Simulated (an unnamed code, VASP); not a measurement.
# La2O3: VASP beside the unnamed code, part 2 of 3

Aim: how closely do two programs agree when they are given the same cell, functional and k mesh? The cell is taken from a series of runs on this material, whose earlier steps may have relaxed, scaled, displaced or heated it; both programs get it as it stands.

VASP 6.6.1 and the unnamed code.

So far: Starting point; VASP: zone-centre phonons, LDA.

## 2. VASP: zone-centre phonons, LDA (continued)

Level of this step: LDA; plane waves and PAW (O, La) (VASP).

From OUTCAR (step 2):

```text
ion  position               nearest neighbor table
   1  0.667  0.333  0.355-   5 2.34   5 2.34   5 2.34   4 2.41
   2  0.333  0.667  0.645-   4 2.34   4 2.34   4 2.34   5 2.41
   3  0.000  0.000  0.000-   4 2.69   5 2.69   5 2.69   4 2.69   4 2.69   5 2.69
   4  0.667  0.333  0.754-   2 2.34   2 2.34   2 2.34   1 2.41   3 2.69   3 2.69   3 2.69
   5  0.333  0.667  0.246-   1 2.34   1 2.34   1 2.34   2 2.41   3 2.69   3 2.69   3 2.69

  LATTYP: Found a hexagonal cell.
 ALAT       =     3.8961175933
 C/A-ratio  =     1.5475065204

 Subroutine GETGRP returns: Found 12 space group operations
 (whereof 12 operations were pure point group operations)

The static configuration has the point symmetry D_3d.

 Found     43 irreducible k-points:

   k-points           NKPTS =     43   k-points in BZ     NKDIM =     43   number of bands    NBANDS=     26

   dimension x,y,z NGX =    32 NGY =   32 NGZ =   48
   dimension x,y,z NGXF=    64 NGYF=   64 NGZF=   96

   ENCUT  =  600.0 eV  44.10 Ry    6.64 a.u.   7.78  7.78 12.04*2*pi/ulx,y,z

   NELECT =      40.0000    total number of electrons

 k-points in reciprocal lattice and weights: Automatic mesh
   0.00000000  0.00000000  0.00000000       0.003
   0.11111111  0.00000000  0.00000000       0.019
   0.22222222  0.00000000  0.00000000       0.019
   0.33333333  0.00000000  0.00000000       0.019
   0.44444444  0.00000000  0.00000000       0.019
   0.11111111  0.11111111  0.00000000       0.019
   0.22222222  0.11111111  0.00000000       0.037
   0.33333333  0.11111111  0.00000000       0.037
   0.44444444  0.11111111  0.00000000       0.019
[...]
0.33333333  0.22222222  0.50000000       0.037
   0.33333333  0.33333333  0.50000000       0.006

 average (electrostatic) potential at core
       1 -67.9771       2 -67.9771       3 -67.4763       4 -94.6483       5 -94.6483

 Eigenvectors and eigenvalues of the dynamical matrix
 ----------------------------------------------------

   1 f  =   13.203668 THz    82.961090 2PiTHz  440.426942 cm-1    54.605957 meV
             X         Y         Z           dx          dy          dz
      1.948059  1.124712  2.137378     0.000000    0.000000    0.553393
     -0.000000  2.249425  3.891889    -0.000000   -0.000000    0.553393
      0.000000  0.000000  0.000000    -0.000000   -0.000000   -0.611076
      1.948059  1.124712  4.548258     0.000000    0.000000   -0.083960
     -0.000000  2.249425  1.481009    -0.000000   -0.000000   -0.083960

   2 f  =   11.936956 THz    75.002104 2PiTHz  398.173977 cm-1    49.367259 meV
             X         Y         Z           dx          dy          dz
      1.948059  1.124712  2.137378    -0.606698   -0.347744   -0.000000
     -0.000000  2.249425  3.891889     0.606698    0.347744    0.000000
      0.000000  0.000000  0.000000     0.000000   -0.000000   -0.000000
      1.948059  1.124712  4.548258    -0.090956   -0.052134   -0.000000
     -0.000000  2.249425  1.481009     0.090956    0.052134    0.000000

   3 f  =   11.936956 THz    75.002104 2PiTHz  398.173977 cm-1    49.367259 meV
             X         Y         Z           dx          dy          dz
      1.948059  1.124712  2.137378     0.347744   -0.606698   -0.000000
     -0.000000  2.249425  3.891889    -0.347744    0.606698    0.000000
      0.000000  0.000000  0.000000    -0.000000   -0.000000   -0.000000
      1.948059  1.124712  4.548258     0.052134   -0.090956   -0.000000
     -0.000000  2.249425  1.481009    -0.052134    0.090956    0.000000

   4 f  =   11.745709 THz    73.800469 2PiTHz  391.794694 cm-1    48.576329 meV
             X         Y         Z           dx          dy          dz
      1.948059  1.124712  2.137378    -0.000000    0.000000   -0.688943
     -0.000000  2.249425  3.891889     0.000000   -0.000000    0.688943
      0.000000  0.000000  0.000000    -0.000000    0.000000    0.000000
      1.948059  1.124712  4.548258    -0.000000    0.000000   -0.159240
     -0.000000  2.249425  1.481009    -0.000000    0.000000    0.159240

   5 f  =   10.920275 THz    68.614110 2PiTHz  364.261160 cm-1    45.162608 meV
             X         Y         Z           dx          dy          dz
      1.948059  1.124712  2.137378     0.566641    0.324784   -0.000000
     -0.000000  2.249425  3.891889     0.566641    0.324784    0.000000
      0.000000  0.000000  0.000000    -0.257577   -0.147636    0.000000
      1.948059  1.124712  4.548258    -0.148665   -0.085211    0.000000
     -0.000000  2.249425  1.481009    -0.148665   -0.085211    0.000000

   6 f  =   10.920275 THz    68.614110 2PiTHz  364.261160 cm-1    45.162608 meV
             X         Y         Z           dx          dy          dz
      1.948059  1.124712  2.137378     0.324784   -0.566641    0.000000
     -0.000000  2.249425  3.891889     0.324784   -0.566641   -0.000000
      0.000000  0.000000  0.000000    -0.147636    0.257577    0.000000
      1.948059  1.124712  4.548258    -0.085211    0.148665   -0.000000
     -0.000000  2.249425  1.481009    -0.085211    0.148665   -0.000000

   7 f  =    5.855269 THz    36.789743 2PiTHz  195.310765 cm-1    24.215438 meV
             X         Y         Z           dx          dy          dz
      1.948059  1.124712  2.137378    -0.000000    0.000000   -0.380264
     -0.000000  2.249425  3.891889    -0.000000    0.000000   -0.380264
      0.000000  0.000000  0.000000    -0.000000    0.000000   -0.759753
      1.948059  1.124712  4.548258     0.000000   -0.000000    0.258431
     -0.000000  2.249425  1.481009     0.000000   -0.000000    0.258431

   8 f  =    5.810059 THz    36.505680 2PiTHz  193.802720 cm-1    24.028464 meV
             X         Y         Z           dx          dy          dz
      1.948059  1.124712  2.137378    -0.000000    0.000000   -0.159240
     -0.000000  2.249425  3.891889    -0.000000   -0.000000    0.159240
      0.000000  0.000000  0.000000    -0.000000   -0.000000   -0.000000
      1.948059  1.124712  4.548258     0.000000   -0.000000    0.688943
     -0.000000  2.249425  1.481009     0.000000    0.000000   -0.688943

   9 f  =    5.566010 THz    34.972274 2PiTHz  185.662116 cm-1    23.019158 meV
             X         Y         Z           dx          dy          dz
      1.948059  1.124712  2.137378    -0.134765   -0.077243    0.000000
     -0.000000  2.249425  3.891889    -0.134765   -0.077243   -0.000000
      0.000000  0.000000  0.000000    -0.805387   -0.461620   -0.000000
      1.948059  1.124712  4.548258     0.184046    0.105489   -0.000000
     -0.000000  2.249425  1.481009     0.184046    0.105489    0.000000

  10 f  =    5.566010 THz    34.972274 2PiTHz  185.662116 cm-1    23.019158 meV
             X         Y         Z           dx          dy          dz
      1.948059  1.124712  2.137378    -0.077243    0.134765    0.000000
     -0.000000  2.249425  3.891889    -0.077243    0.134765    0.000000
      0.000000  0.000000  0.000000    -0.461620    0.805387    0.000000
      1.948059  1.124712  4.548258     0.105489   -0.184046   -0.000000
     -0.000000  2.249425  1.481009     0.105489   -0.184046   -0.000000

  11 f  =    3.156578 THz    19.833362 2PiTHz  105.292095 cm-1    13.054550 meV
             X         Y         Z           dx          dy          dz
      1.948059  1.124712  2.137378    -0.090958   -0.052130   -0.000000
     -0.000000  2.249425  3.891889     0.090958    0.052130   -0.000000
      0.000000  0.000000  0.000000     0.000000   -0.000000   -0.000000
      1.948059  1.124712  4.548258     0.606712    0.347720    0.000000
     -0.000000  2.249425  1.481009    -0.606712   -0.347720   -0.000000

  12 f  =    3.156578 THz    19.833362 2PiTHz  105.292095 cm-1    13.054550 meV
             X         Y         Z           dx          dy          dz
      1.948059  1.124712  2.137378    -0.052130    0.090958   -0.000000
     -0.000000  2.249425  3.891889     0.052130   -0.090958   -0.000000
      0.000000  0.000000  0.000000     0.000000   -0.000000   -0.000000
      1.948059  1.124712  4.548258     0.347720   -0.606712   -0.000000
     -0.000000  2.249425  1.481009    -0.347720    0.606712    0.000000

  13 f/i=    0.004373 THz     0.027478 2PiTHz    0.145876 cm-1     0.018086 meV
             X         Y         Z           dx          dy          dz
      1.948059  1.124712  2.137378    -0.000000    0.000000   -0.221710
     -0.000000  2.249425  3.891889    -0.000000    0.000000   -0.221710
      0.000000  0.000000  0.000000    -0.000000    0.000000   -0.222174
      1.948059  1.124712  4.548258    -0.000000    0.000000   -0.652812
     -0.000000  2.249425  1.481009    -0.000000    0.000000   -0.652812

  14 f/i=    0.013724 THz     0.086232 2PiTHz    0.457792 cm-1     0.056759 meV
             X         Y         Z           dx          dy          dz
      1.948059  1.124712  2.137378     0.210956   -0.069303   -0.000000
     -0.000000  2.249425  3.891889     0.210956   -0.069303   -0.000000
      0.000000  0.000000  0.000000     0.212682   -0.069870   -0.000000
      1.948059  1.124712  4.548258     0.619819   -0.203622   -0.000000
     -0.000000  2.249425  1.481009     0.619819   -0.203622   -0.000000

  15 f/i=    0.013724 THz     0.086232 2PiTHz    0.457792 cm-1     0.056759 meV
             X         Y         Z           dx          dy          dz
      1.948059  1.124712  2.137378    -0.069303   -0.210956   -0.000000
     -0.000000  2.249425  3.891889    -0.069303   -0.210956   -0.000000
      0.000000  0.000000  0.000000    -0.069870   -0.212682   -0.000000
      1.948059  1.124712  4.548258    -0.203622   -0.619819   -0.000000
     -0.000000  2.249425  1.481009    -0.203622   -0.619819   -0.000000

 MACROSCOPIC STATIC DIELECTRIC TENSOR IONIC CONTRIBUTION
 ------------------------------------------------------
          21.398612     0.000000    -0.000000
           0.000000    21.398612    -0.000000
          -0.000000    -0.000000    21.861776
 ------------------------------------------------------

 ELASTIC MODULI CONTR FROM IONIC RELAXATION (kBar)
 Direction    XX          YY          ZZ          XY          YZ          ZX
 --------------------------------------------------------------------------------
 XX        -430.5255    252.7858   -101.6361     -0.0000    204.7902      0.0000
 YY         252.7858   -430.5255   -101.6361     -0.0000   -204.7902     -0.0000
 ZZ        -101.6361   -101.6361   -338.5355     -0.0000      0.0000     -0.0000
 XY          -0.0000     -0.0000     -0.0000   -341.6557     -0.0000    211.0682
 YZ         204.7902   -204.7902      0.0000     -0.0000   -147.9271     -0.0000
 ZX           0.0000     -0.0000     -0.0000    211.0682     -0.0000   -153.4570
 --------------------------------------------------------------------------------

 PIEZOELECTRIC TENSOR IONIC CONTR  for field in x, y, z        (C/m^2)
          XX          YY          ZZ          XY          YZ          ZX
  --------------------------------------------------------------------------------
  x     0.00000    -0.00000     0.00000     0.00000    -0.00000    -0.00000
  y    -0.00000     0.00000     0.00000     0.00000    -0.00000     0.00000
  z    -0.00000    -0.00000     0.00000     0.00000    -0.00000    -0.00000
```

[end of part 2 of 3]

[Lines on the potential files, build, host, timing and source positions are cut from VASP's logs without a mark.]

[Logs are printed without paths, hosts, clocks, repeated set-up lines and the standing remarks that a program may print on its own settings, such as how far it seeks lower states.]

[Hosts, paths, dates, database ids (printed as entryN), source tags and the programs' standing remarks are cut or masked in the printed files.]

[VASP runs that did not converge can be left out without a line of their own.]
